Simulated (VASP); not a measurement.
# Lattice of TiOs across functionals and dispersion corrections, part 2 of 3

How close do the usual functionals, with and without dispersion, come to the cell of TiOs? The start is a cell from a database of measured crystal structures.

VASP 6.6.1, plane waves and PAW; the level of theory is named at each step.

Still holding for the runs below: The k-mesh is coarse for a metal.

So far. Step 2 (Relaxation with PBEsol): It ends with forces that vanish by symmetry and a pressure of -0.07 GPa. The volume lies -1.8 % from that of the database's start, which holds the thermal and zero-point expansion of its experiment. The conventional cell has a = 3.062 Å.

## 3. Relaxation with LDA

This step: LDA; plane waves and PAW (Ti_sv, Os) (VASP 6.6.1).

LDA, the lowest rung, knows the local density alone.

The input, INCAR:

```
SYSTEM = TiOs
PREC = Accurate
ENCUT = 520
EDIFF = 1E-06
NELM = 100
ISMEAR = -1
SIGMA = 0.05
LREAL = .FALSE.
ALGO = Normal
GGA = CA
NBANDS = 16
LASPH = .TRUE.
LORBIT = 11
LWAVE = .FALSE.
LCHARG = .FALSE.
KPAR = 2
IBRION = 2
NSW = 60
ISIF = 3
EDIFFG = -0.01
```

The input, POSCAR:

```
TiOs
1.0
    3.0800000000      0.0000000000      0.0000000000
    0.0000000000      3.0800000000      0.0000000000
    0.0000000000      0.0000000000      3.0800000000
Ti Os
1 1
Direct
    0.5000000000      0.5000000000      0.5000000000
    0.0000000000      0.0000000000      0.0000000000
```

The input, KPOINTS:

```
Automatic mesh
0
Gamma
6 6 6
0 0 0
```

The projector-augmented-wave data sets are Ti_sv and Os (PBE family, release 64).

Run with:

```bash
$ mpirun -np 2 vasp_std
```

Log:

```text
[banner, memory and clock lines left out]
running    2 mpi-ranks, on    1 nodes
 distrk:  each k-point on    1 cores,    2 groups
 distr:  one band on    1 cores,    1 groups

 POSCAR found type information on POSCAR TiOs
 POSCAR found :  2 types and       2 ions
 [... a notice as in an earlier step ...]

 LDA part: xc-table for (Slater(with rela. corr.)+CA(PZ))
 , standard interpolation
 POSCAR, INCAR and KPOINTS ok, starting setup
 FFT: planning ... GRIDC
 FFT: planning ... GRID_SOFT
 FFT: planning ... GRID
 WAVECAR not read
 entering main loop
       N       E                     dE             d eps       ncg     rms          rms(c)
DAV:   1     0.171227655378E+03    0.17123E+03   -0.10573E+04   656   0.142E+03
DAV:   2    -0.103025510661E+02   -0.18153E+03   -0.17622E+03   720   0.410E+02
DAV:   3    -0.244938259597E+02   -0.14191E+02   -0.14014E+02  1024   0.102E+02
DAV:   4    -0.250252056862E+02   -0.53138E+00   -0.53092E+00   744   0.157E+01
DAV:   5    -0.250451393137E+02   -0.19934E-01   -0.19933E-01   880   0.242E+00    0.172E+01
DAV:   6    -0.233932768525E+02    0.16519E+01   -0.91994E+00   728   0.332E+01    0.101E+01
DAV:   7    -0.229986731999E+02    0.39460E+00   -0.53951E+00   896   0.188E+01    0.427E+00
DAV:   8    -0.227425857569E+02    0.25609E+00   -0.11841E+00   744   0.108E+01    0.121E+00
DAV:   9    -0.227414770875E+02    0.11087E-02   -0.59144E-02   744   0.308E+00    0.376E-01
DAV:  10    -0.227421230853E+02   -0.64600E-03   -0.27902E-03   896   0.487E-01    0.185E-01
DAV:  11    -0.227421975185E+02   -0.74433E-04   -0.55314E-04   760   0.216E-01    0.407E-02
DAV:  12    -0.227421763303E+02    0.21188E-04   -0.67066E-05   800   0.642E-02    0.133E-02
DAV:  13    -0.227421764252E+02   -0.94841E-07   -0.65014E-06   624   0.242E-02
   1 F= -.22742176E+02 E0= -.22740129E+02  d E =-.227422E+02
 curvature:   0.00 expect dE= 0.000E+00 dE for cont linesearch  0.000E+00
 trial: gam= 0.00000 g(F)=  0.000E+00 g(S)=  0.193E+00 ort = 0.000E+00 (trialstep = 0.100E+01)
 search vector abs. value=  0.193E+00
 bond charge predicted
       N       E                     dE             d eps       ncg     rms          rms(c)
DAV:   1    -0.250928398928E+02   -0.23507E+01   -0.65433E+01   664   0.986E+01    0.167E+01
DAV:   2    -0.229465827638E+02    0.21463E+01   -0.83515E+00   768   0.387E+01    0.669E+00
DAV:   3    -0.226765842646E+02    0.27000E+00   -0.39904E+00   832   0.151E+01    0.406E+00
DAV:   4    -0.224880599854E+02    0.18852E+00   -0.12615E+00   792   0.119E+01    0.163E+00
DAV:   5    -0.225319572581E+02   -0.43897E-01   -0.11630E-01   784   0.283E+00    0.602E-01
DAV:   6    -0.225497784450E+02   -0.17821E-01   -0.26433E-02   936   0.766E-01    0.544E-01
DAV:   7    -0.225681181753E+02   -0.18340E-01   -0.31751E-02   912   0.125E+00    0.275E-01
DAV:   8    -0.225688931764E+02   -0.77500E-03   -0.67324E-03   912   0.479E-01    0.139E-01
DAV:   9    -0.225693339497E+02   -0.44077E-03   -0.57949E-04   840   0.169E-01    0.797E-02
DAV:  10    -0.225694935676E+02   -0.15962E-03   -0.39714E-04  1016   0.100E-01    0.391E-02
DAV:  11    -0.225694983114E+02   -0.47438E-05   -0.27720E-05   688   0.516E-02    0.111E-02
DAV:  12    -0.225694979765E+02    0.33494E-06   -0.11168E-06   488   0.103E-02
   2 F= -.22569498E+02 E0= -.22565805E+02  d E =0.172678E+00
[...]
3 F= -.22770165E+02 E0= -.22767987E+02  d E =-.279884E-01
 curvature:  -0.13 expect dE=-0.321E-04 dE for cont linesearch -0.321E-04
 ZBRENT: interpolating
 opt :   0.2839  next Energy=   -22.770196 (dE=-0.280E-01)
 bond charge predicted
       N       E                     dE             d eps       ncg     rms          rms(c)
DAV:   1    -0.227704071114E+02   -0.24179E-03   -0.51515E-03   656   0.904E-01    0.147E-01
DAV:   2    -0.227702564656E+02    0.15065E-03   -0.11561E-03   784   0.409E-01    0.672E-02
DAV:   3    -0.227702097197E+02    0.46746E-04   -0.52161E-04   856   0.175E-01    0.367E-02
DAV:   4    -0.227701937570E+02    0.15963E-04   -0.12526E-04   784   0.111E-01    0.124E-02
DAV:   5    -0.227701971606E+02   -0.34036E-05   -0.98630E-06   760   0.272E-02    0.630E-03
DAV:   6    -0.227701989098E+02   -0.17492E-05   -0.27618E-06   784   0.674E-03    0.579E-03
DAV:   7    -0.227701999058E+02   -0.99593E-06   -0.62839E-07   352   0.641E-03
   4 F= -.22770200E+02 E0= -.22768013E+02  d E =-.280235E-01
 curvature:  -0.12 expect dE=-0.171E-05 dE for cont linesearch -0.171E-05
 trial: gam=-0.00843 g(F)=  0.164E-66 g(S)=  0.139E-04 ort = 0.164E-02 (trialstep = 0.857E+00)
 search vector abs. value=  0.111E-08
 reached required accuracy - stopping structural energy minimisation
```

Elapsed: 37 s, on 2 MPI ranks of AMD EPYC 7R43, shared host; peak memory 0.21 GiB.

OUTCAR, selected parts (step 3):

```text
The static configuration has the point symmetry O_h .

 Found     20 irreducible k-points:

   NELECT =      20.0000    total number of electrons

 E-fermi :   9.7078

 k-point     1 :       0.0000    0.0000    0.0000
  band No.  band energies     occupation
    ...
      6       3.9966      2.00000
      7       3.9966      2.00000
      8       8.1516      2.00000
      9       8.1516      2.00000
     10       8.1516      2.00000
     11      11.4385      0.00000
     12      11.4385      0.00000
     13      13.4026      0.00000
     14      13.4026      0.00000
     15      13.4027      0.00000
    ...

 k-point     2 :       0.1667    0.0000    0.0000
  band No.  band energies     occupation
    ...
      6       4.2896      2.00000
      7       4.4723      2.00000
      8       8.0511      2.00000
      9       8.0511      2.00000
     10       8.3822      2.00000
     11      10.8274      0.00000
     12      11.6520      0.00000
     13      12.2981      0.00000
     14      12.2981      0.00000
     15      13.0304      0.00000
    ...

  Total       -0.0138798     -0.0138798     -0.0138798      0.0000000      0.0000000      0.0000000
  in kB       -0.7872218     -0.7872218     -0.7872218      0.0000000      0.0000000      0.0000000
  external PRESSURE =      -0.7872218 kB  Pullay stress =       0.0000000 kB

  energy-cutoff  :      520.00
  volume of cell :       28.25
      direct lattice vectors                 reciprocal lattice vectors
     3.045549963  0.000000000  0.000000000     0.328347921 -0.000000000  0.000000000
     0.000000000  3.045549963  0.000000000    -0.000000000  0.328347921 -0.000000000
    -0.000000000  0.000000000  3.045549963    -0.000000000 -0.000000000  0.328347921

 POSITION                                       TOTAL-FORCE (eV/Angst)
 -----------------------------------------------------------------------------------
      1.52277      1.52277      1.52277        -0.000000      0.000000      0.000000
      0.00000      0.00000      0.00000         0.000000      0.000000      0.000000
 -----------------------------------------------------------------------------------
    total drift:                                0.000000      0.000000     -0.000000

  FREE ENERGIE OF THE ION-ELECTRON SYSTEM (eV)
  ---------------------------------------------------
  free  energy   TOTEN  =       -22.7701999058 eV

  energy  without entropy=      -22.7658256108  energy(sigma->0) =      -22.76801276

 total charge
# of ion       s       p       d       tot
------------------------------------------
    1        2.258   6.250   1.966  10.474
    2        0.687   0.635   6.128   7.450
--------------------------------------------------
tot          2.945   6.884   8.094  17.923

[... 8 parts as in an earlier step ...]

[... 5 further parts left out ...]
```

CONTCAR:

```
TiOs
   1.00000000000000
     3.0455499630947775    0.0000000000000000    0.0000000000000000
     0.0000000000000000    3.0455499630947775    0.0000000000000000
    -0.0000000000000000    0.0000000000000000    3.0455499630947775
  Ti              Os
     1     1
Direct
     0.5000000000000000    0.5000000000000000    0.5000000000000000
     0.0000000000000000    0.0000000000000000    0.0000000000000000
```

The PAW data sets were made with PBE, though LDA sets exist; this is a small mismatch.

Step by step:

```
step  energy less that of the first step (eV)  largest force (eV/Å)  pressure (GPa)  volume (Å³)
   1                                   0.0000                0.0000           -8.96        29.22
   2                                   0.1727                0.0000           29.49        25.90
   3                                  -0.0280                0.0000           -0.33        28.28
   4                                  -0.0280                0.0000           -0.08        28.25
```

```
conventional cell, symmetrised  before  after  change
                         a (Å)   3.080  3.046  -1.1 %
                         b (Å)   3.080  3.046  -1.1 %
                         c (Å)   3.080  3.046  -1.1 %
              volume (Å³/atom)   14.61  14.12  -3.3 %
```

Final coordinates:

```
Ti Os
1.0
     3.04555    0.00000    0.00000
     0.00000    3.04555    0.00000
     0.00000    0.00000    3.04555
Ti Os
1 1
Direct
  0.50000 0.50000 0.50000
  0.00000 0.00000 0.00000
```

Numbers from this step:

```yaml
free_energy_toten: -22.77 eV
energy_at_zero_smearing: -22.77 eV
fermi_energy: 9.708 eV
pressure: -0.07872 GPa
scf_cycles_over_all_ionic_steps: 47
```

It ends at 14.12 Å³/atom, -3.3 % from the start, with -0.08 GPa left. The conventional cell has a = 3.046 Å.

## 4. Relaxation with PBE

This step: PBE; plane waves and PAW (Ti_sv, Os) (VASP 6.6.1).

PBE, the usual starting point, adds the gradient of the density.

Changes to INCAR since step 3:

```diff
@@ -9,3 +9,3 @@
 ALGO = Normal
-GGA = CA
+GGA = PE
 NBANDS = 16
```

POSCAR is that of step 3.

KPOINTS is that of step 3.

Run with:

```bash
$ mpirun -np 2 vasp_std
```

Log:

```text
[banner, memory and clock lines left out]
running    2 mpi-ranks, on    1 nodes
[...]
LDA part: xc-table for (Slater+PW92), standard interpolation
 POSCAR, INCAR and KPOINTS ok, starting setup
[...]
entering main loop
       N       E                     dE             d eps       ncg     rms          rms(c)
DAV:   1     0.174416530953E+03    0.17442E+03   -0.10602E+04   656   0.142E+03
DAV:   2    -0.748727592037E+01   -0.18190E+03   -0.17656E+03   720   0.411E+02
DAV:   3    -0.219262297446E+02   -0.14439E+02   -0.14264E+02  1024   0.103E+02
DAV:   4    -0.224903181731E+02   -0.56409E+00   -0.56361E+00   736   0.162E+01
[...]
DAV:  11    -0.205038489717E+02   -0.12427E-03   -0.44932E-04   736   0.208E-01    0.444E-02
DAV:  12    -0.205038146305E+02    0.34341E-04   -0.66409E-05   864   0.774E-02    0.124E-02
DAV:  13    -0.205038154490E+02   -0.81855E-06   -0.81313E-06   664   0.280E-02
   1 F= -.20503815E+02 E0= -.20501778E+02  d E =-.205038E+02
[...]
DAV:  10    -0.204871335716E+02   -0.14340E-04   -0.41171E-05   912   0.434E-02    0.860E-03
DAV:  11    -0.204871344867E+02   -0.91513E-06   -0.65271E-06   728   0.153E-02
   2 F= -.20487134E+02 E0= -.20485292E+02  d E =0.166810E-01
 trial-energy change:    0.016681  1 .order    0.016185   -0.026477    0.058848
 step:   0.3030(harm=  0.3103)  dis= 0.00000  next Energy=   -20.507812 (dE=-0.400E-02)
[...]
N       E                     dE             d eps       ncg     rms          rms(c)
DAV:   1    -0.206780569271E+02   -0.19092E+00   -0.42222E+00   656   0.250E+01    0.394E+00
DAV:   2    -0.205531524538E+02    0.12490E+00   -0.86622E-01   792   0.109E+01    0.183E+00
DAV:   3    -0.205195351003E+02    0.33617E-01   -0.45514E-01   856   0.500E+00    0.115E+00
DAV:   4    -0.205024932254E+02    0.17042E-01   -0.11115E-01   752   0.327E+00    0.338E-01
[...]
DAV:   9    -0.205077873518E+02   -0.73302E-05   -0.65310E-05   688   0.460E-02    0.179E-02
DAV:  10    -0.205077963357E+02   -0.89839E-05   -0.21955E-05   928   0.309E-02    0.526E-03
DAV:  11    -0.205077963469E+02   -0.11173E-07   -0.17145E-06   480   0.103E-02
   3 F= -.20507796E+02 E0= -.20505778E+02  d E =-.398090E-02
[...]
reached required accuracy - stopping structural energy minimisation
```

Wall time 30 s (2 MPI ranks); peak memory 0.22 GiB; 57 s of CPU time.

OUTCAR, selected parts (step 4):

```text
  Total       -0.0082174     -0.0082174     -0.0082174      0.0000000      0.0000000      0.0000000
  in kB       -0.4446783     -0.4446783     -0.4446783      0.0000000      0.0000000      0.0000000
  external PRESSURE =      -0.4446783 kB  Pullay stress =       0.0000000 kB

 POSITION                                       TOTAL-FORCE (eV/Angst)
 -----------------------------------------------------------------------------------
      1.54681      1.54681      1.54681        -0.000000      0.000000      0.000000
      0.00000      0.00000      0.00000         0.000000     -0.000000      0.000000
 -----------------------------------------------------------------------------------
    total drift:                                0.000000      0.000000     -0.000000

  FREE ENERGIE OF THE ION-ELECTRON SYSTEM (eV)
  ---------------------------------------------------
  free  energy   TOTEN  =       -20.5077963469 eV

  energy  without entropy=      -20.5037593093  energy(sigma->0) =      -20.50577783

[... 2 parts as in an earlier step ...]

[... 2 further parts left out ...]
[key lines of the parts left out:]
E-fermi :   9.3179
```

Relaxation path:

```
step  energy less that of the first step (eV)  largest force (eV/Å)  pressure (GPa)  volume (Å³)
   1                                   0.0000                0.0000            3.32        29.22
   2                                   0.0167                0.0000           -7.06        30.52
   3                                  -0.0040                0.0000           -0.04        29.61
```

```
conventional cell, symmetrised  before  after  change
                         a (Å)   3.080  3.094  +0.4 %
                         b (Å)   3.080  3.094  +0.4 %
                         c (Å)   3.080  3.094  +0.4 %
              volume (Å³/atom)   14.61  14.80  +1.3 %
```

Final coordinates:

```xyz
2
Lattice="3.0936 0.0000 0.0000 0.0000 3.0936 0.0000 0.0000 0.0000 3.0936" Properties=species:S:1:pos:R:3 pbc="T T T"
Ti    1.5468    1.5468    1.5468
Os    0.0000    0.0000    0.0000
```

It ends at 14.80 Å³/atom, +1.3 % from the start, with -0.04 GPa left. The conventional cell has a = 3.094 Å.

## 5. Relaxation with r2SCAN

This step: r2SCAN; plane waves and PAW (Ti_sv, Os) (VASP 6.6.1).

r2SCAN adds the kinetic-energy density, costs more than a GGA and is run with LASPH.

Changes to INCAR since step 4:

```diff
@@ -9,5 +9,5 @@
 ALGO = Normal
-GGA = PE
+METAGGA = R2SCAN
+LASPH = .TRUE.
 NBANDS = 16
-LASPH = .TRUE.
 LORBIT = 11
```

POSCAR is that of step 4.

KPOINTS is that of step 4.

Run with:

```bash
$ mpirun -np 2 vasp_std
```

Log:

```text
[banner, memory and clock lines left out]
running    2 mpi-ranks, on    1 nodes
[...]
[... a notice as in an earlier step ...]

 LDA part: xc-table for (None), standard interpolation
 POSCAR, INCAR and KPOINTS ok, starting setup
[...]
entering main loop
       N       E                     dE             d eps       ncg     rms          rms(c)
DAV:   1     0.132812486798E+03    0.13281E+03   -0.10920E+04   656   0.147E+03
DAV:   2    -0.571780576672E+02   -0.18999E+03   -0.18443E+03   720   0.427E+02
DAV:   3    -0.730604951633E+02   -0.15882E+02   -0.15692E+02  1056   0.108E+02
DAV:   4    -0.737016256589E+02   -0.64113E+00   -0.64031E+00   728   0.177E+01
[...]
DAV:  14    -0.676127711496E+02   -0.10485E-05   -0.33972E-06   640   0.195E-02    0.507E-03
DAV:  15    -0.676127723160E+02   -0.11664E-05   -0.36937E-07   344   0.691E-03    0.487E-04
DAV:  16    -0.676127723053E+02    0.10649E-07   -0.44355E-08   328   0.266E-03
   1 F= -.67612772E+02 E0= -.67611609E+02  d E =-.676128E+02
[...]
DAV:   9    -0.676103245556E+02   -0.25604E-05   -0.10053E-05   808   0.256E-02    0.481E-03
DAV:  10    -0.676103244958E+02    0.59730E-07   -0.67987E-07   432   0.731E-03
   2 F= -.67610324E+02 E0= -.67609217E+02  d E =0.244781E-02
 trial-energy change:    0.002448  1 .order    0.002355   -0.003108    0.007819
 step:   0.2743(harm=  0.2845)  dis= 0.00000  next Energy=   -67.613197 (dE=-0.424E-03)
[...]
N       E                     dE             d eps       ncg     rms          rms(c)
DAV:   1    -0.676323936894E+02   -0.22069E-01   -0.52007E-01   648   0.935E+00    0.135E+00
DAV:   2    -0.676178298348E+02    0.14564E-01   -0.97033E-02   768   0.390E+00    0.584E-01
DAV:   3    -0.676138969748E+02    0.39329E-02   -0.39931E-02   832   0.146E+00    0.349E-01
DAV:   4    -0.676126994632E+02    0.11975E-02   -0.12863E-02   816   0.106E+00    0.121E-01
[...]
DAV:   8    -0.676131883256E+02   -0.82233E-05   -0.17655E-05   808   0.422E-02    0.105E-02
DAV:   9    -0.676131922397E+02   -0.39141E-05   -0.73776E-06   912   0.209E-02    0.357E-03
DAV:  10    -0.676131923615E+02   -0.12178E-06   -0.24455E-07   320   0.583E-03
   3 F= -.67613192E+02 E0= -.67612049E+02  d E =-.420056E-03
[...]
reached required accuracy - stopping structural energy minimisation
```

Elapsed: 2.1 min, on 2 MPI ranks; peak memory 0.24 GiB.

Parts of OUTCAR (step 5):

```text
  Total        0.0028402      0.0028402      0.0028402     -0.0000000      0.0000000     -0.0000000
  in kB        0.1551040      0.1551040      0.1551040     -0.0000000      0.0000000     -0.0000000
  external PRESSURE =       0.1551040 kB  Pullay stress =       0.0000000 kB

 POSITION                                       TOTAL-FORCE (eV/Angst)
 -----------------------------------------------------------------------------------
      1.54211      1.54211      1.54211        -0.000000      0.000000      0.000000
      0.00000      0.00000      0.00000         0.000000     -0.000000      0.000000
 -----------------------------------------------------------------------------------
    total drift:                                0.000000      0.000000     -0.000000

  FREE ENERGIE OF THE ION-ELECTRON SYSTEM (eV)
  ---------------------------------------------------
  free  energy   TOTEN  =       -67.6131923615 eV

  energy  without entropy=      -67.6109046521  energy(sigma->0) =      -67.61204851

[... 2 parts as in an earlier step ...]

[... 2 further parts left out ...]
[key lines of the parts left out:]
E-fermi :   9.4268
```

(Continued in part 3 of 3.)

[Lines on the potential files, build, host, timing and source positions are cut from VASP's logs without a mark.]

[Logs are printed without paths, hosts, clocks, repeated set-up lines and the standing remarks that a program may print on its own settings, such as how far it seeks lower states.]

[Hosts, paths, dates, database ids (printed as entryN), source tags and the programs' standing remarks are cut or masked in the printed files.]

[A measured line is paired with the nearest computed mode of its activity, which favours agreement.]

[In band tables of VASP the shares of atoms and orbitals are scaled to a sum of 1 inside the atoms' spheres.]
